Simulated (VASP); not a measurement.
# Zr3Cd (Pm-3m) in VASP: notebook

Zr3Cd is run at these levels: r2SCAN; tasks: single point.

Program: VASP 6.6.1. These are calculated values, not measurements. Logs are shortened: lines on timing, memory, paths and dates and some standing lists are left out, and cuts for length are marked.

**1. The cell of the first run**

It takes space group Pm-3m (No. 221, cubic). Conventional cell: a = 4.361 Å, b = 4.361 Å, c = 4.361 Å, α = 90.00°, β = 90.00°, γ = 90.00°. Within 4.1 Å of Zr (site symmetry 4/mmm) lie 8 Zr at 3.08 Å and 4 Cd at 3.08 Å. Cd (site symmetry m-3m) has 12 Zr at 3.08 Å within 4.1 Å.

**2. Single point, r2SCAN (20.73 Å³/atom)**

POSCAR reads:

```
Zr3Cd
1.0
    4.3606960677      0.0000000000      0.0000000000
    0.0000000000      4.3606960677      0.0000000000
    0.0000000000      0.0000000000      4.3606960677
Zr Cd
3 1
Direct
    0.0000000000      0.5000000000      0.5000000000
    0.5000000000      0.0000000000      0.5000000000
    0.5000000000      0.5000000000      0.0000000000
    0.0000000000      0.0000000000      0.0000000000
```

INCAR.step1 reads:

```
SYSTEM = Zr3Cd
PREC = Accurate
ENCUT = 520
ISMEAR = 0
SIGMA = 0.1
LREAL = .False.
LASPH = .True.
NELM = 60
NBANDS = 32
GGA = PE
ALGO = Normal
EDIFF = 1E-4
LWAVE = .True.
LCHARG = .False.
```

INCAR.step2 reads:

```
SYSTEM = Zr3Cd
PREC = Accurate
ENCUT = 520
EDIFF = 1E-6
ISMEAR = 0
SIGMA = 0.1
LREAL = .False.
LASPH = .True.
NELM = 60
ALGO = Normal
ISIF = 2
LWAVE = .False.
LCHARG = .False.
METAGGA = R2SCAN
LMIXTAU = .True.
NBANDS = 32
ISTART = 1
```

KPOINTS reads:

```
regular mesh
0
Gamma
  10 10 10
  0 0 0
```

Potentials or basis: VASP PAW PBE potentials, release 64 (Zr_sv, Cd).

Command:

```
cat potpaw_PBE.64/Zr_sv/POTCAR potpaw_PBE.64/Cd/POTCAR > POTCAR
cp INCAR.step1 INCAR
mpirun -np 1 vasp_std > vasp.out
cp INCAR.step2 INCAR
mpirun -np 1 vasp_std > vasp.out
```

OUTCAR:

```text
SYSTEM = Zr3Cd
   PREC = Accurate
   ENCUT = 520
   EDIFF = 1E-6
   ISMEAR = 0
   LREAL = .False.
   LASPH = .True.
   NELM = 60
   ISIF = 2
   METAGGA = R2SCAN
   ISTART = 1

 ion  position               nearest neighbor table
   1  0.000  0.500  0.500-   2 3.08   3 3.08   4 3.08   3 3.08   4 3.08   2 3.08   4 3.08   4 3.08
                             2 3.08   3 3.08   3 3.08   2 3.08
   2  0.500  0.000  0.500-   1 3.08   3 3.08   4 3.08   3 3.08   4 3.08   1 3.08   3 3.08   3 3.08
                             1 3.08   4 3.08   4 3.08   1 3.08
   3  0.500  0.500  0.000-   1 3.08   2 3.08   4 3.08   1 3.08   2 3.08   2 3.08   4 3.08   2 3.08
                             1 3.08   4 3.08   1 3.08   4 3.08
   4  0.000  0.000  0.000-   1 3.08   2 3.08   3 3.08   1 3.08   2 3.08   1 3.08   3 3.08   1 3.08
                             2 3.08   3 3.08   2 3.08   3 3.08

  LATTYP: Found a simple cubic cell.
 ALAT       =     4.3606960677

  Lattice vectors:

 A1 = (   4.3606960677,   0.0000000000,   0.0000000000)
 A2 = (   0.0000000000,   4.3606960677,   0.0000000000)
 A3 = (   0.0000000000,   0.0000000000,   4.3606960677)

Analysis of symmetry for initial positions (statically):
=====================================================================
 Subroutine PRICEL returns:
 Original cell was already a primitive cell.

 Routine SETGRP: Setting up the symmetry group for a
 simple cubic supercell.

 Subroutine GETGRP returns: Found 48 space group operations
 (whereof 48 operations were pure point group operations)
 out of a pool of 48 trial point group operations.

The static configuration has the point symmetry O_h .

Analysis of symmetry for dynamics (positions and initial velocities):
=====================================================================
 Subroutine PRICEL returns:
 Original cell was already a primitive cell.

 Routine SETGRP: Setting up the symmetry group for a
 simple cubic supercell.

 Subroutine GETGRP returns: Found 48 space group operations
 (whereof 48 operations were pure point group operations)
 out of a pool of 48 trial point group operations.

The dynamic configuration has the point symmetry O_h .

 Subroutine INISYM returns: Found 48 space group operations
 (whereof 48 operations are pure point group operations),
 and found     1 'primitive' translations

----------------------------------------------------------------------------------------

                                     Primitive cell

  volume of cell :      82.9216
[... 93 lines left out ...]
   EDIFF  = 0.1E-05   stopping-criterion for ELM
   LREAL  =      F    real-space projection
   EDIFFG = 0.1E-04   stopping-criterion for IOM
   NSW    =      0    number of steps for IOM
   IBRION =     -1    ionic relax: 0-MD 1-quasi-New 2-CG
   NFREE  =      0    steps in history (QN), initial steepest desc. (CG)
   ISIF   =      2    stress and relaxation
   ISYM   =      2    0-nonsym 1-usesym 2-fastsym
   POTIM  = 0.5000    time-step for ionic-motion
   TEBEG  =    0.0;   TEEND  =   0.0 temperature during run
   PSTRESS=    0.0 pullay stress
   NELECT =      48.0000    total number of electrons
   NUPDOWN=      -1.0000    fix difference up-down
   EMIN   =  10.00;   EMAX   =-10.00  energy-range for DOS
   EFERMI =   0.00;   METHOD = LEGACY
   ISMEAR =     0;   SIGMA  =   0.10  broadening in eV -4-tet -1-fermi 0-gaus
   EFERMI_NEDOS =   21; number of points for ismear=-14 and -15
   IALGO  =     38    algorithm
   IMIX   =      4    mixing-type and parameters
     AMIX     =   0.40;   BMIX     =  1.00
     AMIX_MAG =   1.60;   BMIX_MAG =  1.00
  volume/ion in A,a.u.               =      20.73       139.90
  Fermi-wavevector in a.u.,A,eV,Ry     =   1.364372  2.578289 25.327390  1.861511
  Thomas-Fermi vector in A             =   2.490693
   LORBIT       =      0    0 simple, 1 ext, 2 COOP (PROOUT), +10 PAW based schemes
   METAGGA = R2SCAN    functional components
   LHFCALC =     F    Hartree Fock is set to
   AEXX    =    0.0000 exact exchange contribution
   IVDW    =     0    specifies the selected vdW correction
   LEPSILON=     F    determine dielectric tensor
   LRPA    =     F    only Hartree local field effects (RPA)
 non-spin polarized calculation
 Gauss-broadening in eV      SIGMA  =   0.10
  energy-cutoff  :      520.00
  volume of cell :       82.92
 maximum number of plane-waves:      2272
   NGX = 17   NGY = 17   NGZ = 17

 number of electron      47.9999994 magnetization

 Free energy of the ion-electron system (eV)
  ---------------------------------------------------
  ext. energy  EPLUGINS =         0.00000000
  ---------------------------------------------------
  free energy    TOTEN  =       -88.59114036 eV

  energy without entropy =      -88.57661023  energy(sigma->0) =      -88.58387529

 E-fermi :   8.2177     XC(G=0): -12.5066

 val. band max:        8.1824359491   @ k =   0.3000   0.3000   0.1000
 cond. band min:       8.2317814337   @ k =   0.5000   0.3000   0.2000
 fundamental gap:      0.0493454846
 Fermi energy:         8.2176690803

 k-point     1 :       0.0000    0.0000    0.0000
  band No.  band energies     occupation
      1     -41.9706      2.00000
      2     -41.7305      2.00000
      3     -41.7305      2.00000
      4     -19.7232      2.00000
      5     -19.7232      2.00000
      6     -19.7232      2.00000
[... 829 lines left out ...]
     31      12.3621      0.00000
     32      12.5275      0.00000

 [... further k-points ...]

------------------------ aborting loop because EDIFF is reached ----------------------------------------

  FORCE on cell =-STRESS in cart. coord.  units (eV):
  Direction    XX          YY          ZZ          XY          YZ          ZX
  --------------------------------------------------------------------------------------
  -------------------------------------------------------------------------------------
  Total        3.5687195      3.5687195      3.5687195      0.0000000     -0.0000000      0.0000000
  in kB       68.9533762     68.9533762     68.9533762      0.0000000     -0.0000000      0.0000000
  external PRESSURE =      68.9533762 kB  Pullay stress =       0.0000000 kB

 VOLUME and BASIS-vectors are now :
 -----------------------------------------------------------------------------
  energy-cutoff  :      520.00
  volume of cell :       82.92
      direct lattice vectors                 reciprocal lattice vectors
     4.360696068  0.000000000  0.000000000     0.229321187  0.000000000  0.000000000
     0.000000000  4.360696068  0.000000000     0.000000000  0.229321187  0.000000000
     0.000000000  0.000000000  4.360696068     0.000000000  0.000000000  0.229321187

 POSITION                                       TOTAL-FORCE (eV/Angst)
 -----------------------------------------------------------------------------------
      0.00000      2.18035      2.18035         0.000000      0.000000      0.000000
      2.18035      0.00000      2.18035         0.000000      0.000000      0.000000
      2.18035      2.18035      0.00000         0.000000      0.000000      0.000000
      0.00000      0.00000      0.00000         0.000000      0.000000      0.000000
 -----------------------------------------------------------------------------------
    total drift:                                0.000000     -0.000000     -0.000000

  FREE ENERGIE OF THE ION-ELECTRON SYSTEM (eV)
  ---------------------------------------------------
  free  energy   TOTEN  =       -88.5911403554 eV

  energy  without entropy=      -88.5766102327  energy(sigma->0) =      -88.58387529
```

Wall time 3.6 min (1 thread of AMD EPYC 9R45 (Zen 5), shared host); peak memory 0.24 GiB.

Results:

```
Free energy            : -88.5911 eV
Pressure               : 6.9 GPa
Band gap on the k mesh : zero (bands 24 and 25 overlap by 0.75 eV)
```

Caveat: the cell stands under pressure; the PAW data sets were made with another functional, which shifts forces and pressure a little.

(Part 1 of 2 ends here.)

The gap in the log of VASP goes by the Fermi energy; the results here count the filled bands.